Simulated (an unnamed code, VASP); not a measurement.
# Sn in two plane-wave programs

One calculation is typed for both programs; each brings its own data sets. How far apart do they land? The cell is taken from a series of runs on this material, whose earlier steps may have relaxed, scaled, displaced or heated it; both programs get it as it stands.

Calculated with the unnamed code; plane waves, with VASP 6.6.1 beside it; PBEsol.

**1. Starting point**

Symmetry: I4_1/amd, No. 141, tetragonal system. Conventional cell: a = 4.717 Å, b = 4.717 Å, c = 6.406 Å, α = 90.00°, β = 90.00°, γ = 90.00°. Sn has 4 Sn at 2.85 Å nearest.

**2. The unnamed code: zone-centre phonons, PBEsol**

The unnamed code runs on its PAW soft_1 files.

Second derivatives magnify differences that forces hide, and they need a tight electronic threshold.

Contents of input.yaml:

```yaml
crystal:
  lattice:
    - [0.0, 3.335693048, 3.2031264347]
    - [3.335693048, 0.0, 3.2031264347]
    - [3.335693048, 3.335693048, 0.0]
  atoms:
    - { symbol: Sn, position: [0.5, 0.5, 0.5] }
    - { symbol: Sn, position: [0.75, 0.75, 0.75] }
kpoints:
  mp_grid: { grid: [12, 12, 12] }
hamiltonian:
  xc: pbesol
  pseudopotentials: { kind: paw, paw: { folder: soft_1 }, xc_functional: pbe }
scf:
  occupations: { method: methfessel_paxton, width: 0.2 }
output:
  eigenvalues: true
phonons:
  method: dfpt
```

Command:

```console
> dft run input.yaml --threads 4 --pin off --max-ram 10240MiB --backend cpu --events-out ev --progress --plain --runs-dir out
```

Numbers of over 12 decimals in the logs are rounded to 6 here.

What it wrote:

```text
zone centre: on kpoints.mp_grid the ground state, and the responses unless they are solved on pairs of k-points, stand on 280 of the mesh's 1728 k-points, reduced under 4 symmetry operations, with k and −k counted as one. Each operation leaves every solved displacement unchanged or reverses it
Engine: dft, x86_64-unknown-linux-gnu
Pseudopotentials: kind: paw
Pseudopotential: Sn, paw, valence charge 14, recommended cutoff 420 eV (normal), soft_1/Sn.paw
Functional definition: PBEsol
  exchange = pbesol_x
  correlation = pbesol_c
Crystal: 2 atoms, lattice volume = 71.281 Å³
Basis set: ecut = 420 eV, 1403 PW (Γ), exchange–correlation on 64×64×64 points (8 copies of the dense FFT grid, shifted against one another)
Bands: 18, of which v1, the nominal top of the filled ones, is band 14 counted from 1 (13 counted from 0)
Symmetry: 16 space group operations
k-points: 280 of 1728 (irreducible under 4 space group operations, time reversal used)
Non-local potential: Sn, projectors of the file, l = 0: 2, l = 1: 2, l = 2: 2, l = 3: 1
PAW form: soft (Blöchl's): semilocal exchange-correlation on the pseudo side does not see the compensation charge
PAW frozen core: Sn, regenerated for the run's functional, and the local potential with it (the file was generated under x = pbe(κ = 0.804, μ = 0.219515), c = pbe(β = 0.066725))
PAW one-centre angular grid: Sn, 590 points (default); XC on 64 Gauss nodes
Initial density: superposition of atomic densities (chi_scale 0.1, normalization cell)
Initial wavefunctions: pseudopotential atomic-orbital guess
Functional: x = pbesol(κ = 0.804, μ = 0.123457), c = pbesol(β = 0.046)
SCF iter   1: F=—  HF=-11899.703110 eV  |F-HF|=—  |Δ(HF+E_count)|=         —  Δρ=2.06e-2  dr2=3.20e-1  ethr=3.10e-3  ⟨swp⟩=5.6  Hψ=26278  notcnv=0
preconditioner: auto → Kerker (q_TF=auto, 2.335 Å⁻¹)  [metal: Δε(μ)=0.038 eV  Ē_g=19.790 eV  σ=0.200 eV  W_gap=0.16  n_scr=14 (ndim 8)  ℏωp=23.3 eV  f_vac=0.011  D(μ)=0.20/eV (n_scr^D=0)]
SCF iter   2: F=—  HF=-11899.663644 eV  |F-HF|=—  |Δ(HF+E_count)|=   3.95e-2  S|Δr|=    0.00e0  Δρ=1.34e-2  dr2=1.54e-1  ethr=1.14e-3  ⟨swp⟩=1.0  Hψ=7280  notcnv=0
SCF iter   3: F=—  HF=-11899.634141 eV  |F-HF|=—  |Δ(HF+E_count)|=   2.95e-2  S|Δr|=    0.00e0  Δρ=2.44e-3  dr2=1.23e-2  ethr=5.48e-4  ⟨swp⟩=1.0  Hψ=5040  notcnv=0
SCF iter   4: F=—  HF=-11899.634925 eV  |F-HF|=—  |Δ(HF+E_count)|=   7.84e-4  S|Δr|=    0.00e0  Δρ=1.31e-3  dr2=2.51e-3  ethr=4.39e-5  ⟨swp⟩=2.0  Hψ=6142  notcnv=0
SCF iter   5: F=—  HF=-11899.636073 eV  |F-HF|=—  |Δ(HF+E_count)|=   1.15e-3  S|Δr|=    0.00e0  Δρ=2.79e-4  dr2=7.21e-5  ethr=8.95e-6  ⟨swp⟩=2.0  Hψ=6164  notcnv=0
SCF iter   6: F=—  HF=-11899.636147 eV  |F-HF|=—  |Δ(HF+E_count)|=   7.49e-5  S|Δr|=    0.00e0  Δρ=5.30e-5  dr2=1.41e-6  ethr=2.58e-7  ⟨swp⟩=2.1  Hψ=6380  notcnv=0
SCF iter   7: F=—  HF=-11899.636154 eV  |F-HF|=—  |Δ(HF+E_count)|=   7.01e-6  S|Δr|=    0.00e0  Δρ=9.04e-6  dr2=4.00e-8  ethr=5.03e-9  ⟨swp⟩=2.0  Hψ=6179  notcnv=0
SCF iter   8: F=—  HF=-11899.636155 eV  |F-HF|=—  |Δ(HF+E_count)|=   1.49e-7  S|Δr|=    0.00e0  Δρ=1.37e-6  dr2=1.43e-9  ethr=1.43e-10  ⟨swp⟩=2.1  Hψ=6579  notcnv=0
SCF iter   9: F=—  HF=-11899.636155 eV  |F-HF|=—  |Δ(HF+E_count)|=   4.25e-9  S|Δr|=    0.00e0  Δρ=2.90e-7  dr2=4.95e-11  ethr=5.11e-12  ⟨swp⟩=2.8  Hψ=7890  notcnv=0
SCF iter  10: F=-11899.636155 eV  HF=-11899.636155 eV  |F-HF|=0.00e0  |Δ(HF+E_count)|=  9.46e-11  S|Δr|=    0.00e0  Δρ=7.35e-8  dr2=3.45e-12  ethr=1.00e-12  ⟨swp⟩=6.6  Hψ=23011  notcnv=0
SCF 1 converged in 10 iterations: F = -11899.636155 eV  dr2 = 3.45e-12
  greatest PAW one-centre occupation: 0.991 electrons in one spin orbital (limit 2), on the Sn atom at site 1 (counted from 0), in its partial waves of l = 2
DFPT response loops at Γ: preconditioner auto → Kerker (q_TF=auto, 2.335 Å⁻¹) (partly filled bands, converged f_vac=0.090); β = 1.00, the filter's whole step (`scf.mixing.beta` (0.50) is not read by the response loops under this deck's `scf.mixing.preconditioner`; to damp them name `kerker` or `kerker_dos`, under which they read `scf.mixing.beta`, and type it under 1.00, their step now; both keys bind the ground state too); Broyden in place of MSR1
SCF converged after 10 iterations
Stability not checked: this state was not tested for a lower state beside it, because cold or Methfessel-Paxton smearing, or corrected tetrahedra, fill the levels in a way that the test cannot read (fill_not_monotonic; see scf.lower_state_search)
Free energy (F): -11899.636155 eV
Harris-Foulkes:  -11899.636155 eV  (|F-HF|=0.00e0)
Internal energy: -11899.635862 eV  (E = F + TS)
E sigma→0 (E₀):  -11899.636081 eV
Entropy (-TS):   -0.000293 eV (-0.146 meV/atom)
Fermi energy:    7.170112 eV
--- Per-component energies (eV) ---
  E_band       = -262.370896
  E_kinetic    = 336.227067
  E_local      = -2672.993622  (includes V_loc(G=0)·N_el)
  E_nonlocal   = 293.724317
  E_hartree    = 1294.506175
  E_xc         = -248.670806
  E_vxc        = -159.911130  (∫ρ·V_xc dr)
  E_paw        = -8592.519133  (= ΣΔE_a)
  E_vpaw       = -648.430549  (= ΣTr[D̂ρ^β])
  E_aug_tail   = 0.000582  (compensation charges beyond the density's cutoff)
  E_ewald      = -2310.480121
  E_core_change = 0.569679  (= ΣΔE_core)
  E_smearing   = -0.000293  (= −TS)
  E_closure    = 0.000000  (closes the sum)
  Σ components = -11899.636155   (vs F -11899.636155, Δ=0.00e0)
--- Band table (eV; the first three rows and the last of 280) ---
  k-point 0: bands = [... 10 lower, -3.1502, 6.2058, 7.2046, 7.2046, 7.4546, 9.2409, 9.4037, 9.4037]
  k-point 1: bands = [... 10 lower, -3.0856, 5.4798, 7.0697, 7.2274, 7.6099, 9.4131, 9.5691, 9.6564]
  k-point 2: bands = [... 10 lower, -2.8947, 4.3233, 6.7756, 6.9652, 7.6151, 9.8218, 9.9153, 10.4295]
  k-point 279: bands = [... 10 lower, -0.1027, -0.1027, 4.7296, 4.7296, 7.8484, 7.8484, 14.6672, 14.6672]
--- Phonons (Γ-DFPT): 2 representative perturbations + reference, on 280 of 1728 k-points (Σ response iterations 6) ---
  k mesh reduced under 4 symmetry operations, with k and −k counted as one. Each operation leaves every solved displacement unchanged or reverses it
  ASR residual: 3.602e-5 → 0.000e0 eV/Å²; symmetrization residual: 2.583e-12 eV/Å²
  ASR residual per site (eV/Å²): 3.60e-5 3.60e-5
  Γ frequencies (cm⁻¹): 0.00 0.00 0.00 174.13 175.86 175.86
  non-analytic LO–TO correction: not included (Born effective charges unavailable; polar crystals: no LO–TO splitting at Γ)
```

Wall time 54 s (4 threads of AMD EPYC (Zen 3), shared host); peak memory 1.2 GiB.

In the SCF lines HF is the Harris–Foulkes energy and dr2 the Hartree energy of the density residual, in eV; the loop may stop once dr2 is under the threshold and the program's other checks hold. Hψ counts applications of the Hamiltonian.

**3. VASP: zone-centre phonons, PBEsol**

The same cell, functional, mesh and smearing now go to VASP, with its own data sets.

Lines of VASP's logs that name or quote its potential files are left out.

Contents of INCAR:

```
SYSTEM = Sn
PREC = Accurate
ENCUT = 500
EDIFF = 1E-08
NELM = 120
ISMEAR = 1
SIGMA = 0.2
LREAL = .FALSE.
ALGO = Normal
GGA = PS
NBANDS = 20
LORBIT = 11
LWAVE = .FALSE.
LCHARG = .FALSE.
ISIF = 2
IBRION = 8
LASPH = .TRUE.
GGA_COMPAT = .FALSE.
KPAR = 2
```

Contents of POSCAR:

```
Sn
1.0
    0.0000000000      3.3356930480      3.2031264347
    3.3356930480      0.0000000000      3.2031264347
    3.3356930480      3.3356930480      0.0000000000
Sn
2
Direct
    0.5000000000      0.5000000000      0.5000000000
    0.7500000000      0.7500000000      0.7500000000
```

Contents of KPOINTS:

```
Automatic mesh
0
Gamma
12 12 12
0 0 0
```

The projector-augmented-wave data sets are Sn_d (PBE family, release 64).

Command:

```console
> mpirun -np 2 vasp_std
```

What it wrote:

```text
[banner, memory and clock lines left out]
running    2 mpi-ranks, on    1 nodes
 distrk:  each k-point on    1 cores,    2 groups
 distr:  one band on    1 cores,    1 groups

 POSCAR found type information on POSCAR Sn
 POSCAR found :  1 types and       2 ions
|                                                                             |
|               ----> ADVICE to this user running VASP <----                  |
|                                                                             |
|     You enforced a specific xc type in the INCAR file but a different       |
|     [... a line on the potential file left out ...]
|     I HOPE YOU KNOW WHAT YOU ARE DOING!                                     |
|                                                                             |

 LDA part: xc-table for (Slater+PW92), standard interpolation
 POSCAR, INCAR and KPOINTS ok, starting setup
 FFT: planning ... GRIDC
 FFT: planning ... GRID_SOFT
 FFT: planning ... GRID
 WAVECAR not read
 entering main loop
       N       E                     dE             d eps       ncg     rms          rms(c)
DAV:   1     0.220283739071E+03    0.22028E+03   -0.14749E+04  6572   0.196E+03
DAV:   2     0.147204529897E+02   -0.20556E+03   -0.20174E+03  6544   0.439E+02
DAV:   3    -0.779867246923E+01   -0.22519E+02   -0.22378E+02  7524   0.142E+02
DAV:   4    -0.852293033881E+01   -0.72426E+00   -0.72376E+00  7392   0.287E+01
DAV:   5    -0.854804535758E+01   -0.25115E-01   -0.25115E-01  8904   0.522E+00    0.307E+00
DAV:   6    -0.848446913454E+01    0.63576E-01   -0.42601E-02  8836   0.273E+00    0.173E+00
DAV:   7    -0.845391431879E+01    0.30555E-01   -0.50183E-02  7424   0.257E+00    0.163E-01
DAV:   8    -0.845479577498E+01   -0.88146E-03   -0.70258E-03  7104   0.103E+00    0.520E-02
DAV:   9    -0.845504941200E+01   -0.25364E-03   -0.34581E-04  8096   0.145E-01    0.114E-02
DAV:  10    -0.845506444776E+01   -0.15036E-04   -0.22764E-05  7652   0.417E-02    0.514E-03
DAV:  11    -0.845506618715E+01   -0.17394E-05   -0.25538E-06  7116   0.130E-02    0.811E-04
DAV:  12    -0.845506612054E+01    0.66601E-07   -0.19245E-07  7668   0.466E-03    0.321E-04
DAV:  13    -0.845506609454E+01    0.26008E-07   -0.13009E-08  5828   0.911E-04    0.542E-05
DAV:  14    -0.845506610506E+01   -0.10521E-07   -0.16049E-09  4116   0.495E-04    0.166E-05
DAV:  15    -0.845506610472E+01    0.33924E-09   -0.56279E-10  3756   0.290E-04
   1 F= -.84550661E+01 E0= -.84549677E+01  d E =-.295270E-03
 Linear response reoptimize wavefunctions to high precision
DAV:   1    -0.845506610702E+01   -0.23001E-08   -0.34966E-10  3888   0.252E-04
DAV:   2    -0.845506610704E+01   -0.24102E-10   -0.16220E-10  3660   0.136E-04
 Linear response DOF=           2
 Linear response progress:
  Degree of freedom:   1/  2
       N       E                     dE             d eps       ncg     rms          rms(c)
RMM:   1    -0.214422779786E+00   -0.21442E+00    0.52170E-01 23898   0.987E+00
RMM:   2    -0.221064215225E+00   -0.66414E-02   -0.19699E-02 33388   0.116E+00    0.684E-02
RMM:   3    -0.221222042776E+00   -0.15783E-03   -0.16002E-03 35183   0.321E-01    0.316E-02
RMM:   4    -0.221122660756E+00    0.99382E-04   -0.11390E-04 34992   0.966E-02    0.113E-02
RMM:   5    -0.221108622698E+00    0.14038E-04   -0.18432E-05 35674   0.326E-02    0.383E-03
RMM:   6    -0.221107937875E+00    0.68482E-06   -0.14206E-06 35483   0.952E-03    0.184E-03
RMM:   7    -0.221106007334E+00    0.19305E-05   -0.95026E-07 35201   0.345E-03    0.277E-04
RMM:   8    -0.221103627028E+00    0.23803E-05   -0.22805E-07 36489   0.124E-03    0.215E-04
RMM:   9    -0.221101780854E+00    0.18462E-05   -0.11794E-07 35819   0.513E-04    0.526E-05
RMM:  10    -0.221102229390E+00   -0.44854E-06   -0.62260E-08 37959   0.210E-04    0.311E-05
RMM:  11    -0.221102172955E+00    0.56435E-07    0.24866E-08 36362   0.103E-04    0.678E-06
RMM:  12    -0.221102154795E+00    0.18160E-07   -0.29372E-08 39161   0.524E-05    0.565E-06
RMM:  13    -0.221102136431E+00    0.18364E-07   -0.32111E-09 37543   0.293E-05    0.296E-06
RMM:  14    -0.221102117349E+00    0.19082E-07   -0.19658E-09 37655   0.189E-05    0.129E-06
RMM:  15    -0.221102101978E+00    0.15371E-07    0.26739E-09 33562   0.136E-05    0.268E-07
RMM:  16    -0.221102099497E+00    0.24814E-08   -0.57447E-10 24562   0.106E-05    0.257E-07
 first order change of Fermi-energy   0.12868E-04
 force on displaced ion       1 direction 1 :  -6.766  -0.000  -0.000
 Linear response progress:
  Degree of freedom:   2/  2
       N       E                     dE             d eps       ncg     rms          rms(c)
RMM:   1    -0.214109448105E+00   -0.21411E+00    0.56119E-01 14038   0.100E+01
RMM:   2    -0.220751241564E+00   -0.66418E-02   -0.19513E-02 19625   0.115E+00    0.666E-02
RMM:   3    -0.220902064878E+00   -0.15082E-03   -0.15992E-03 20694   0.319E-01    0.306E-02
RMM:   4    -0.220795555887E+00    0.10651E-03   -0.11178E-04 20512   0.961E-02    0.113E-02
RMM:   5    -0.220777929676E+00    0.17626E-04   -0.15968E-05 20946   0.324E-02    0.389E-03
RMM:   6    -0.220778139200E+00   -0.20952E-06   -0.12224E-06 20838   0.941E-03    0.188E-03
RMM:   7    -0.220776626645E+00    0.15126E-05   -0.73407E-08 20588   0.336E-03    0.327E-04
RMM:   8    -0.220774420789E+00    0.22059E-05    0.68470E-08 21408   0.119E-03    0.247E-04
RMM:   9    -0.220772583543E+00    0.18372E-05    0.81189E-08 20972   0.482E-04    0.605E-05
RMM:  10    -0.220772973891E+00   -0.39035E-06    0.11962E-07 22208   0.186E-04    0.294E-05
RMM:  11    -0.220773002155E+00   -0.28264E-07    0.56432E-08 21385   0.891E-05    0.447E-06
RMM:  12    -0.220773006614E+00   -0.44587E-08    0.69715E-08 22890   0.441E-05    0.416E-06
 first order change of Fermi-energy   0.30618E-03
 force on displaced ion       1 direction 3 :  -0.000  -0.000  -6.626
 Linear response finished
```

Parts of OUTCAR (step 3):

```text
ion  position               nearest neighbor table
   1  0.500  0.500  0.500-   2 2.85   2 2.85   2 2.85   2 2.85
   2  0.750  0.750  0.750-   1 2.85   1 2.85   1 2.85   1 2.85

  LATTYP: Found a body centered tetragonal cell.
 ALAT       =     4.7173823484
 C/A-ratio  =     1.3580100989

 Subroutine GETGRP returns: Found 16 space group operations
 (whereof  8 operations were pure point group operations)

The static configuration has the point symmetry D_2d.
 The point group associated with its full space group is D_4h.

 Found    163 irreducible k-points:

   k-points           NKPTS =    163   k-points in BZ     NKDIM =    163   number of bands    NBANDS=     20

   dimension x,y,z NGX =    36 NGY =   36 NGZ =   36
   dimension x,y,z NGXF=    72 NGYF=   72 NGZF=   72

   ENCUT  =  500.0 eV  36.75 Ry    6.06 a.u.   8.43  8.43  8.60*2*pi/ulx,y,z

   NELECT =      28.0000    total number of electrons

 k-points in reciprocal lattice and weights: Automatic mesh
   0.00000000  0.00000000  0.00000000       0.001
   0.08333333  0.00000000  0.00000000       0.005
   0.16666667  0.00000000  0.00000000       0.005
   0.25000000  0.00000000  0.00000000       0.005
   0.33333333  0.00000000  0.00000000       0.005
   0.41666667  0.00000000  0.00000000       0.005
   0.50000000  0.00000000  0.00000000       0.002
   0.08333333  0.08333333  0.00000000       0.001
   0.16666667  0.08333333  0.00000000       0.005
[...]
-0.33333333  0.16666667  0.50000000       0.002
  -0.25000000  0.25000000  0.50000000       0.001

 average (electrostatic) potential at core
       1-101.7076       2-101.7076

  Total       -0.5336611     -0.5336611     -0.0304595      0.0000000     -0.0000000      0.0000000
  in kB      -11.9949896    -11.9949896     -0.6846312      0.0000000     -0.0000000      0.0000000
  external PRESSURE =      -8.2248702 kB  Pullay stress =       0.0000000 kB

  energy-cutoff  :      500.00
  volume of cell :       71.28
      direct lattice vectors                 reciprocal lattice vectors
     0.000000000  3.335693048  3.203126435    -0.149893888  0.149893888  0.156097491
     3.335693048  0.000000000  3.203126435     0.149893888 -0.149893888  0.156097491
     3.335693048  3.335693048  0.000000000     0.149893888  0.149893888 -0.156097491

 POSITION                                       TOTAL-FORCE (eV/Angst)
 -----------------------------------------------------------------------------------
      3.33569      3.33569      3.20313        -0.000000     -0.000000      0.000000
      5.00354      5.00354      4.80469         0.000000      0.000000      0.000000
 -----------------------------------------------------------------------------------
    total drift:                                0.000000      0.000000      0.000000

 Eigenvectors and eigenvalues of the dynamical matrix
 ----------------------------------------------------

   1 f  =    5.278089 THz    33.163211 2PiTHz  176.058097 cm-1    21.828412 meV
             X         Y         Z           dx          dy          dz
      3.335693  3.335693  3.203126     0.000000   -0.707107    0.000000
      5.003540  5.003540  4.804690     0.000000    0.707107    0.000000

   2 f  =    5.278089 THz    33.163211 2PiTHz  176.058097 cm-1    21.828412 meV
             X         Y         Z           dx          dy          dz
      3.335693  3.335693  3.203126    -0.707107    0.000000    0.000000
      5.003540  5.003540  4.804690     0.707107    0.000000    0.000000

   3 f  =    5.223144 THz    32.817981 2PiTHz  174.225325 cm-1    21.601178 meV
             X         Y         Z           dx          dy          dz
      3.335693  3.335693  3.203126     0.000000    0.000000   -0.707107
      5.003540  5.003540  4.804690     0.000000    0.000000    0.707107

   4 f  =    0.000000 THz     0.000000 2PiTHz    0.000000 cm-1     0.000000 meV
             X         Y         Z           dx          dy          dz
      3.335693  3.335693  3.203126     0.707107    0.000000    0.000000
      5.003540  5.003540  4.804690     0.707107    0.000000    0.000000

   5 f  =    0.000000 THz     0.000000 2PiTHz    0.000000 cm-1     0.000000 meV
             X         Y         Z           dx          dy          dz
      3.335693  3.335693  3.203126     0.000000    0.707107    0.000000
      5.003540  5.003540  4.804690     0.000000    0.707107    0.000000

   6 f  =    0.000000 THz     0.000000 2PiTHz    0.000000 cm-1     0.000000 meV
             X         Y         Z           dx          dy          dz
      3.335693  3.335693  3.203126     0.000000    0.000000    0.707107
      5.003540  5.003540  4.804690     0.000000    0.000000    0.707107

 ELASTIC MODULI CONTR FROM IONIC RELAXATION (kBar)
 Direction    XX          YY          ZZ          XY          YZ          ZX
 --------------------------------------------------------------------------------
 XX           0.0000      0.0000      0.0000      0.0000      0.0000      0.0000
 YY           0.0000      0.0000      0.0000      0.0000      0.0000      0.0000
 ZZ           0.0000      0.0000      0.0000      0.0000      0.0000      0.0000
 XY           0.0000      0.0000      0.0000   -185.6496      0.0000      0.0000
 YZ           0.0000      0.0000      0.0000      0.0000   -189.8278      0.0000
 ZX           0.0000      0.0000      0.0000      0.0000      0.0000   -161.9699
 --------------------------------------------------------------------------------
```

**4. Differences**

Known differences besides the potentials themselves: the cutoff is 420 eV in the unnamed code and 500 eV in VASP; the unnamed code makes its cores anew for this functional, VASP keeps those of its PBE data sets. Total energies have different zeros and are not compared.

The two programs side by side:

```csv
quantity,unnamed code,VASP,difference
optical mode 1 (cm⁻¹),174.1,174.2,-0.05 %
optical mode 2 to 3 (cm⁻¹),175.9,176.1,-0.11 %
```

Modes are paired by rising frequency, not by their patterns, so a pair may set unlike modes beside each other; they are those without the splitting of longitudinal modes.

**5. Outcome**

| Property | Result |
| --- | --- |
| r.m.s. difference of the optical zone-centre modes, each program's sorted by frequency (zone-centre phonons, PBEsol) | 0.17 cm⁻¹ |

The r.m.s. difference of the optical zone-centre modes, each program's sorted by frequency is 0.17 cm⁻¹ (zone-centre phonons, PBEsol). How closely two codes agree says nothing of how well the functional describes the real material.

[Lines on the potential files, build, host, timing and source positions are cut from VASP's logs without a mark.]

[Logs are printed without paths, hosts, clocks, repeated set-up lines and the standing remarks that a program may print on its own settings, such as how far it seeks lower states.]

[Hosts, paths, dates, database ids (printed as entryN), source tags and the programs' standing remarks are cut or masked in the printed files.]

[VASP runs that did not converge can be left out without a line of their own.]
